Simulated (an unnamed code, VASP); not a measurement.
# P (P monolayer (from Cmce)): VASP beside the unnamed code, part 2 of 2

Wanted: the spread between two codes on one cell, functional and k mesh. Of the first pair: The cell is taken from a series of runs on this material, whose earlier steps may have relaxed, scaled, displaced or heated it; both programs get it as it stands.

VASP 6.6.1 and the unnamed code.

So far. Step 4 (Differences): The largest component of a force difference here is 16 meV/Å. A gap on the mesh is an upper bound, since the band edges may lie between its points. Where the cell holds vacuum, a pressure given here is an average over it and none of the material.

### Step 5. VASP: single point, PBEsol, pair 2

Level of this step: PBEsol; plane waves and PAW (P) (VASP).

A single point takes one fixed geometry, so differences don't come from the geometry; what else differs is listed under the comparison. This pair takes another cell of the material, with 48 atoms against 4 for the pair before.

INCAR reads:

```
SYSTEM = P
PREC = Accurate
ENCUT = 400
EDIFF = 1E-06
NELM = 120
ISMEAR = -1
SIGMA = 0.01
LREAL = Auto
ALGO = Normal
GGA = PS
NBANDS = 160
LORBIT = 11
LWAVE = .FALSE.
LCHARG = .FALSE.
ISIF = 2
LASPH = .TRUE.
GGA_COMPAT = .FALSE.
EFERMI = MIDGAP
KPAR = 4
```

POSCAR reads:

```
P
1.0
   13.1404119007      0.0000000000      0.0000000000
    0.0000000000     13.2796871632      0.0000000000
    0.0000000000      0.0000000000     14.0000000000
P
48
Direct
    0.0000000000      0.9994694703      0.5755906197
    0.0000000000      0.0543171963      0.4244093803
    0.1250000000      0.2209838630      0.5755906197
    0.1250000000      0.1661361370      0.4244093803
    0.0000000000      0.3328028037      0.5755906197
    0.0000000000      0.3876505297      0.4244093803
    0.1250000000      0.5543171963      0.5755906197
    0.1250000000      0.4994694703      0.4244093803
    0.0000000000      0.6661361370      0.5755906197
    0.0000000000      0.7209838630      0.4244093803
    0.1250000000      0.8876505297      0.5755906197
    0.1250000000      0.8328028037      0.4244093803
    0.2500000000      0.9994694703      0.5755906197
    0.2500000000      0.0543171963      0.4244093803
    0.3750000000      0.2209838630      0.5755906197
    0.3750000000      0.1661361370      0.4244093803
    0.2500000000      0.3328028037      0.5755906197
    0.2500000000      0.3876505297      0.4244093803
    0.3750000000      0.5543171963      0.5755906197
    0.3750000000      0.4994694703      0.4244093803
    0.2500000000      0.6661361370      0.5755906197
    0.2500000000      0.7209838630      0.4244093803
    0.3750000000      0.8876505297      0.5755906197
    0.3750000000      0.8328028037      0.4244093803
    0.5000000000      0.9994694703      0.5755906197
    0.5000000000      0.0543171963      0.4244093803
    0.6250000000      0.2209838630      0.5755906197
    0.6250000000      0.1661361370      0.4244093803
    0.5000000000      0.3328028037      0.5755906197
    0.5000000000      0.3876505297      0.4244093803
    0.6250000000      0.5543171963      0.5755906197
    0.6250000000      0.4994694703      0.4244093803
    0.5000000000      0.6661361370      0.5755906197
    0.5000000000      0.7209838630      0.4244093803
    0.6250000000      0.8876505297      0.5755906197
    0.6250000000      0.8328028037      0.4244093803
    0.7500000000      0.9994694703      0.5755906197
    0.7500000000      0.0543171963      0.4244093803
    0.8750000000      0.2209838630      0.5755906197
    0.8750000000      0.1661361370      0.4244093803
    0.7500000000      0.3328028037      0.5755906197
    0.7500000000      0.3876505297      0.4244093803
    0.8750000000      0.5543171963      0.5755906197
    0.8750000000      0.4994694703      0.4244093803
    0.7500000000      0.6661361370      0.5755906197
    0.7500000000      0.7209838630      0.4244093803
    0.8750000000      0.8876505297      0.5755906197
    0.8750000000      0.8328028037      0.4244093803
```

KPOINTS reads:

```
Automatic mesh
0
Gamma
2 2 1
0 0 0
```

The projector-augmented-wave data sets are P (PBE family, release 64).

Launch:

```
mpirun -np 8 vasp_std
```

Numbers of over 12 decimals in the logs are rounded to 6 here.

Log:

```text
[banner, memory and clock lines left out]
running    8 mpi-ranks, on    1 nodes
[...]
[... a notice as in an earlier step ...]

 [... a notice as in an earlier step ...]

 LDA part: xc-table for (Slater+PW92), standard interpolation
 POSCAR, INCAR and KPOINTS ok, starting setup
[...]
entering main loop
       N       E                     dE             d eps       ncg     rms          rms(c)
DAV:   1     0.142259166863E+04    0.14226E+04   -0.72183E+04  1296   0.925E+02
DAV:   2    -0.796718727128E+02   -0.15023E+04   -0.14440E+04  1824   0.201E+02
DAV:   3    -0.270240865753E+03   -0.19057E+03   -0.18858E+03  1512   0.742E+01
DAV:   4    -0.276788513421E+03   -0.65476E+01   -0.65045E+01  1712   0.159E+01
[...]
DAV:  19    -0.274091020936E+03   -0.19823E-04   -0.79002E-07   976   0.176E-03    0.311E-03
DAV:  20    -0.274091025639E+03   -0.47025E-05   -0.26569E-07   952   0.825E-04    0.138E-03
DAV:  21    -0.274091026189E+03   -0.55006E-06   -0.41456E-08   816   0.416E-04
   1 F= -.27409103E+03 E0= -.27409103E+03  d E =-.227460E-15
```

OUTCAR, selected parts (step 5):

```text
  Total        0.4272638      0.1241686     -1.4354228      0.0000000      0.0000000      0.0000000
  in kB        0.2802089      0.0814325     -0.9413813      0.0000000      0.0000000      0.0000000
  external PRESSURE =      -0.1932466 kB  Pullay stress =       0.0000000 kB

 POSITION                                       TOTAL-FORCE (eV/Angst)
 -----------------------------------------------------------------------------------
      0.00000     13.27264      8.05827        -0.000000     -0.005567     -0.025370
      0.00000      0.72132      5.94173         0.000000      0.005567      0.025370
      1.64255      2.93460      8.05827        -0.000000      0.005567     -0.025370
      1.64255      2.20624      5.94173         0.000000     -0.005567      0.025370
      0.00000      4.41952      8.05827        -0.000000     -0.005567     -0.025370
      0.00000      5.14788      5.94173        -0.000000      0.005567      0.025370
      1.64255      7.36116      8.05827         0.000000      0.005567     -0.025370
      1.64255      6.63280      5.94173         0.000000     -0.005567      0.025370
      0.00000      8.84608      8.05827         0.000000     -0.005567     -0.025370
      0.00000      9.57444      5.94173         0.000000      0.005567      0.025370
      1.64255     11.78772      8.05827         0.000000      0.005567     -0.025370
      1.64255     11.05936      5.94173         0.000000     -0.005567      0.025370
      3.28510     13.27264      8.05827        -0.000000     -0.005567     -0.025370
      3.28510      0.72132      5.94173         0.000000      0.005567      0.025370
[...]
-----------------------------------------------------------------------------------
    total drift:                                0.000000     -0.000060     -0.000017

  FREE ENERGIE OF THE ION-ELECTRON SYSTEM (eV)
  ---------------------------------------------------
  free  energy   TOTEN  =      -274.0910261890 eV

  energy  without entropy=     -274.0910261890  energy(sigma->0) =     -274.09102619

[... 3 further parts left out ...]
[key lines of the parts left out:]
E-fermi :  -0.4783
```

### Step 6. The unnamed code: single point, PBEsol, pair 2

The same cell, functional, mesh and smearing now go to the unnamed code.

The cell is taken from a series of runs on this material, whose earlier steps may have relaxed, scaled, displaced or heated it; both programs get it as it stands.

input.yaml reads:

```yaml
crystal:
  lattice:
    - [13.1404119007, 0.0, 0.0]
    - [0.0, 13.2796871632, 0.0]
    - [0.0, 0.0, 14.0]
  atoms:
    - { symbol: P, position: [0.0, -0.0005305297, 0.5755906197] }
    - { symbol: P, position: [0.0, 0.0543171963, 0.4244093803] }
    - { symbol: P, position: [0.125, 0.220983863, 0.5755906197] }
    - { symbol: P, position: [0.125, 0.166136137, 0.4244093803] }
    - { symbol: P, position: [0.0, 0.3328028037, 0.5755906197] }
    - { symbol: P, position: [0.0, 0.3876505297, 0.4244093803] }
    - { symbol: P, position: [0.125, 0.5543171963, 0.5755906197] }
    - { symbol: P, position: [0.125, 0.4994694703, 0.4244093803] }
    - { symbol: P, position: [0.0, 0.666136137, 0.5755906197] }
    - { symbol: P, position: [0.0, 0.720983863, 0.4244093803] }
    - { symbol: P, position: [0.125, 0.8876505297, 0.5755906197] }
    - { symbol: P, position: [0.125, 0.8328028037, 0.4244093803] }
    - { symbol: P, position: [0.25, -0.0005305297, 0.5755906197] }
    - { symbol: P, position: [0.25, 0.0543171963, 0.4244093803] }
    - { symbol: P, position: [0.375, 0.220983863, 0.5755906197] }
    - { symbol: P, position: [0.375, 0.166136137, 0.4244093803] }
    - { symbol: P, position: [0.25, 0.3328028037, 0.5755906197] }
    - { symbol: P, position: [0.25, 0.3876505297, 0.4244093803] }
    - { symbol: P, position: [0.375, 0.5543171963, 0.5755906197] }
    - { symbol: P, position: [0.375, 0.4994694703, 0.4244093803] }
    - { symbol: P, position: [0.25, 0.666136137, 0.5755906197] }
    - { symbol: P, position: [0.25, 0.720983863, 0.4244093803] }
    - { symbol: P, position: [0.375, 0.8876505297, 0.5755906197] }
    - { symbol: P, position: [0.375, 0.8328028037, 0.4244093803] }
    - { symbol: P, position: [0.5, -0.0005305297, 0.5755906197] }
    - { symbol: P, position: [0.5, 0.0543171963, 0.4244093803] }
    - { symbol: P, position: [0.625, 0.220983863, 0.5755906197] }
    - { symbol: P, position: [0.625, 0.166136137, 0.4244093803] }
    - { symbol: P, position: [0.5, 0.3328028037, 0.5755906197] }
    - { symbol: P, position: [0.5, 0.3876505297, 0.4244093803] }
    - { symbol: P, position: [0.625, 0.5543171963, 0.5755906197] }
    - { symbol: P, position: [0.625, 0.4994694703, 0.4244093803] }
    - { symbol: P, position: [0.5, 0.666136137, 0.5755906197] }
    - { symbol: P, position: [0.5, 0.720983863, 0.4244093803] }
    - { symbol: P, position: [0.625, 0.8876505297, 0.5755906197] }
    - { symbol: P, position: [0.625, 0.8328028037, 0.4244093803] }
    - { symbol: P, position: [0.75, -0.0005305297, 0.5755906197] }
    - { symbol: P, position: [0.75, 0.0543171963, 0.4244093803] }
    - { symbol: P, position: [0.875, 0.220983863, 0.5755906197] }
    - { symbol: P, position: [0.875, 0.166136137, 0.4244093803] }
    - { symbol: P, position: [0.75, 0.3328028037, 0.5755906197] }
    - { symbol: P, position: [0.75, 0.3876505297, 0.4244093803] }
    - { symbol: P, position: [0.875, 0.5543171963, 0.5755906197] }
    - { symbol: P, position: [0.875, 0.4994694703, 0.4244093803] }
    - { symbol: P, position: [0.75, 0.666136137, 0.5755906197] }
    - { symbol: P, position: [0.75, 0.720983863, 0.4244093803] }
    - { symbol: P, position: [0.875, 0.8876505297, 0.5755906197] }
    - { symbol: P, position: [0.875, 0.8328028037, 0.4244093803] }
basis:
  ecutwfc: 420
  xc_grid: 2
hamiltonian:
  xc: pbesol
kpoints:
  mp_grid: { grid: [2, 2, 1] }
scf:
  occupations: { method: fermi_dirac, width: 0.01 }
  max_iter: 100
output:
  forces: true
```

Launch:

```
dft run input.yaml --threads 4 --pin off --max-ram 9420MiB --backend cpu --events-out ev --progress --plain --runs-dir out
```

Log:

```text
[...]
Crystal: 48 atoms, lattice volume = 2443.008 Å³
Basis set: ecut = 420 eV, 47705 PW (Γ), exchange–correlation on 180×180×192 points (8 copies of the dense FFT grid, shifted against one another)
Bands: 168, of which v1, the nominal top of the filled ones, is band 120 counted from 1 (119 counted from 0)
Symmetry: 96 space group operations
[...]
k-points: 4
[...]
atom   5  P      0.00000000     0.00687596    -0.00992504
  atom   6  P      0.00000000    -0.00687596     0.00992504
  atom   7  P      0.00000000    -0.00687596    -0.00992504
  atom   8  P     -0.00000000     0.00687596     0.00992504
[...]
atom  45  P      0.00000000     0.00687596    -0.00992504
  atom  46  P      0.00000000    -0.00687596     0.00992504
  atom  47  P      0.00000000    -0.00687596    -0.00992504
  atom  48  P     -0.00000000     0.00687596     0.00992504
  max |Σ_I F_I| component: 1.08e-16 eV/Å
[key lines of the parts left out:]
SCF converged after 7 iterations
Free energy (F): -35519.112562 eV
Fermi energy:    -0.098380 eV
```

Elapsed: 16 s, on 4 threads of Arm Neoverse V2, shared host; peak memory 7.8 GiB.

### Step 7. Side by side

What differs besides the data sets and the points named for the pairs above, as far as they apply: the cutoff is 420 eV in the unnamed code and 400 eV in VASP (PREC = Accurate, projectors in real space). Total energies have different zeros and are not compared.

Both answers:

| quantity | unnamed code | VASP | difference |
| --- | --- | --- | --- |
| gap on the k mesh (eV) | 0.686 | 0.701 | -0.015 |

The largest component of a force difference here is 15 meV/Å. A gap on the mesh is an upper bound, since the band edges may lie between its points. Where the cell holds vacuum, a pressure given here is an average over it and none of the material.

### Step 8. The unnamed code: relaxation, PBEsol

The two programs are compared at the cell with which this relaxation starts, whose forces are those of its first step.

The structure compared here is the start of the unnamed-code relaxation; VASP solves that cell, so the two are compared at the walk's first step.

Changes to input.yaml since step 6:

```diff
@@ -66 +66,5 @@
   forces: true
+relax:
+  f_tol: 0.015
+  max_steps: 100
+  random_displacement: { amplitude: 0.08, seed: 6455 }
```

Log:

```text
[...]
Crystal: 48 atoms, lattice volume = 2443.008 Å³
Basis set: ecut = 420 eV, 47705 PW (Γ), exchange–correlation on 180×180×192 points (8 copies of the dense FFT grid, shifted against one another)
Bands: 168, of which v1, the nominal top of the filled ones, is band 120 counted from 1 (119 counted from 0)
Symmetry: 1 space group operations
k-points: 4
[...]
- { symbol: P, position: [-0.000102914, 0.332963, 0.575146] }
    - { symbol: P, position: [-6.760520937541692e-5, 0.388025, 0.424110] }
    - { symbol: P, position: [0.125003, 0.554284, 0.575875] }
    - { symbol: P, position: [0.124982, 0.499860, 0.424589] }
[...]
- { symbol: P, position: [0.750040, 0.666164, 0.575999] }
    - { symbol: P, position: [0.749940, 0.720982, 0.424855] }
    - { symbol: P, position: [0.874937, 0.887848, 0.575783] }
    - { symbol: P, position: [0.874955, 0.832828, 0.424709] }
[key lines of the parts left out:]
SCF converged after 7 iterations
Free energy (F): -35519.112428 eV
Fermi energy:    -0.097554 eV
```

The job ended after 85 s (4 threads of Arm Neoverse V2, shared host; peak memory 7.9 GiB).

### Step 9. VASP: single point, PBEsol, start cell, pair 3

The same cell, functional, mesh and smearing now go to VASP, with its own data sets.

INCAR is that of step 5.

POSCAR reads:

```
P
1.0
   13.1404119007      0.0000000000      0.0000000000
    0.0000000000     13.2796871632      0.0000000000
    0.0000000000      0.0000000000     14.0000000000
P
48
Direct
    0.9977038011      0.0007317190      0.5704355714
    0.9991363284      0.0520729134      0.4296500000
    0.1284870682      0.2162418410      0.5742835000
    0.1305517676      0.1661318503      0.4267545000
    0.0008158040      0.3323051926      0.5699475714
    0.9971984896      0.3823142773      0.4240662857
    0.1239975590      0.5602414356      0.5751546429
    0.1260009209      0.4983734872      0.4299492143
    0.9969867002      0.6677702487      0.5803077143
    0.9960278262      0.7254633247      0.4235733571
    0.1230123540      0.8885914898      0.5809175000
    0.1289791380      0.8347887916      0.4283024286
    0.2453230557      0.9960313071      0.5739331429
    0.2521211683      0.0533307744      0.4191355000
    0.3755138756      0.2164725693      0.5718344286
    0.3719610951      0.1707674264      0.4221248571
    0.2439574211      0.3320783047      0.5757090714
    0.2470811436      0.3910193016      0.4282741429
    0.3799418951      0.5547593034      0.5789015000
    0.3761224562      0.4997293173      0.4187984286
    0.2478225968      0.6716960942      0.5764043571
    0.2464351973      0.7256277111      0.4258426429
    0.3808100566      0.8891528735      0.5765307857
    0.3793903903      0.8332008024      0.4283500714
    0.4944963711      0.9973312624      0.5742288571
    0.5033575850      0.0591361069      0.4257613571
    0.6192980145      0.2219784219      0.5738240714
    0.6268176418      0.1641709607      0.4295345714
    0.5027837065      0.3278876939      0.5735681429
    0.5001522060      0.3816568823      0.4238525714
    0.6219455723      0.5525780020      0.5709309286
    0.6232974325      0.4982720541      0.4297767857
    0.5054838501      0.6644361340      0.5737039286
    0.5014552854      0.7237127563      0.4195015000
    0.6260420192      0.8929060492      0.5729742857
    0.6253604577      0.8387951360      0.4248892857
    0.7532011230      0.9944299140      0.5764706429
    0.7482134559      0.0506019450      0.4202354286
    0.8790092797      0.2250250298      0.5775395714
    0.8755863277      0.1712266992      0.4214037143
    0.7450761874      0.3329634912      0.5789479286
    0.7534400805      0.3893953176      0.4288240000
    0.8739851602      0.5508178702      0.5710377857
    0.8729378566      0.4949871875      0.4211184286
    0.7487392385      0.6623878930      0.5799047857
    0.7509027932      0.7159051176      0.4273635714
    0.8768702296      0.8912672305      0.5798099286
    0.8735354026      0.8376451089      0.4213002857
```

KPOINTS is that of step 5.

Launch:

```
mpirun -np 8 vasp_std
```

Log:

```text
[... set-up lines as in an earlier step ...]
 entering main loop
       N       E                     dE             d eps       ncg     rms          rms(c)
DAV:   1     0.142947590620E+04    0.14295E+04   -0.72226E+04  1296   0.925E+02
DAV:   2    -0.785065164767E+02   -0.15080E+04   -0.14531E+04  1848   0.201E+02
DAV:   3    -0.268712813395E+03   -0.19021E+03   -0.18822E+03  1520   0.742E+01
DAV:   4    -0.275155653617E+03   -0.64428E+01   -0.63998E+01  1736   0.158E+01
[...]
DAV:  22    -0.272206991732E+03   -0.37319E-05   -0.16291E-07   864   0.622E-04    0.456E-04
DAV:  23    -0.272206992833E+03   -0.11013E-05   -0.58691E-08   784   0.377E-04    0.413E-04
DAV:  24    -0.272206992988E+03   -0.15412E-06   -0.16098E-08   784   0.191E-04
   1 F= -.27220699E+03 E0= -.27220699E+03  d E =-.233197E-15
```

Hardware: 8 MPI ranks of AMD EPYC 7R43 (Zen 3), shared host.

Parts of OUTCAR (step 9):

```text
  Total        4.6365400      4.6078200      6.4163525      1.5923366      1.6530293      0.3790519
  in kB        3.0407431      3.0219079      4.2079827      1.0442888      1.0840923      0.2485904
  external PRESSURE =       3.4235446 kB  Pullay stress =       0.0000000 kB

 POSITION                                       TOTAL-FORCE (eV/Angst)
 -----------------------------------------------------------------------------------
     13.11024      0.00972      7.98610         0.465489      0.138093      2.064087
     13.12906      0.69151      6.01510         0.186814      1.130330     -2.052196
      1.68837      2.87162      8.03997        -0.715565      0.315868      0.448384
      1.71550      2.20618      5.97456        -0.785768     -0.597137     -0.636860
      0.01072      4.41291      7.97927         0.611268     -0.048869      0.989381
     13.10360      5.07701      5.93693         0.671236      0.674232     -0.779347
      1.62938      7.43983      8.05217        -0.019544     -0.212997      0.703962
      1.65570      6.61824      6.01929        -0.900367      0.238459     -0.763886
     13.10082      8.86778      8.12431        -0.246884      0.000574     -0.913602
     13.08822      9.63393      5.93003         0.620413     -0.035736      0.504720
      1.61643     11.80022      8.13284        -0.348166     -0.373200     -0.502292
      1.69484     11.08573      5.99623        -1.257812      0.351261      0.117238
      3.22365     13.22698      8.03506         1.177966      0.527647     -0.177475
      3.31298      0.70822      5.86790        -0.030036     -0.212921      0.440858
[...]
-----------------------------------------------------------------------------------
    total drift:                                0.002885      0.001455      0.000088

  FREE ENERGIE OF THE ION-ELECTRON SYSTEM (eV)
  ---------------------------------------------------
  free  energy   TOTEN  =      -272.2069929876 eV

  energy  without entropy=     -272.2069929876  energy(sigma->0) =     -272.20699299

[... 2 parts as in an earlier step ...]

[... 1 further part left out ...]
[key lines of the parts left out:]
E-fermi :  -0.4720
```

### Step 10. Side by side

Forces on 9 of the 48 atoms, those with the largest forces and the largest differences (eV/Å; atoms numbered as in POSCAR):

| atom | unnamed code x, y, z | VASP x, y, z |
| --- | --- | --- |
| P1 | 0.468, 0.144, 2.088 | 0.465, 0.138, 2.064 |
| P2 | 0.185, 1.127, -2.078 | 0.187, 1.130, -2.052 |
| P6 | 0.670, 0.664, -0.803 | 0.671, 0.674, -0.779 |
| P23 | -1.619, -1.059, 0.250 | -1.613, -1.042, 0.233 |
| P25 | 1.470, 1.483, 0.188 | 1.465, 1.468, 0.174 |
| P27 | 1.592, -0.899, 0.744 | 1.587, -0.886, 0.730 |
| P31 | 0.510, -0.159, 1.697 | 0.509, -0.152, 1.675 |
| P32 | 0.131, -0.626, -1.804 | 0.133, -0.630, -1.781 |
| P47 | 0.133, -1.243, -0.926 | 0.126, -1.225, -0.945 |

The forces differ by 13 meV/Å r.m.s., which is 1.7 % of the r.m.s. force of 0.734 eV/Å (both taken over all components). Where the cell holds vacuum, a pressure given here is an average over it and none of the material.

### Step 11. Results

```json
{"difference in gap on the k mesh (single point, PBEsol, pair 1)": "-0.015 eV", "r.m.s. force difference (single point, PBEsol, pair 1)": "12 meV/Å", "difference in gap on the k mesh (single point, PBEsol, pair 2)": "-0.015 eV", "r.m.s. force difference (single point, PBEsol, pair 2)": "11 meV/Å", "r.m.s. force difference (single point, PBEsol, start cell, pair 3)": "1.7 % of the r.m.s. force"}
```

What this shows: The r.m.s. force difference is 12 meV/Å (single point, PBEsol, pair 1), at about the 12 meV/Å picked in this series as the mark of a large difference. 1 further pair of this series is not shown here. How closely two codes agree says nothing of how well the functional describes the real material.

[Lines on the potential files, build, host, timing and source positions are cut from VASP's logs without a mark.]

[Logs are printed without paths, hosts, clocks, repeated set-up lines and the standing remarks that a program may print on its own settings, such as how far it seeks lower states.]

[Hosts, paths, dates, database ids (printed as entryN), source tags and the programs' standing remarks are cut or masked in the printed files.]

[VASP runs that did not converge can be left out without a line of their own.]
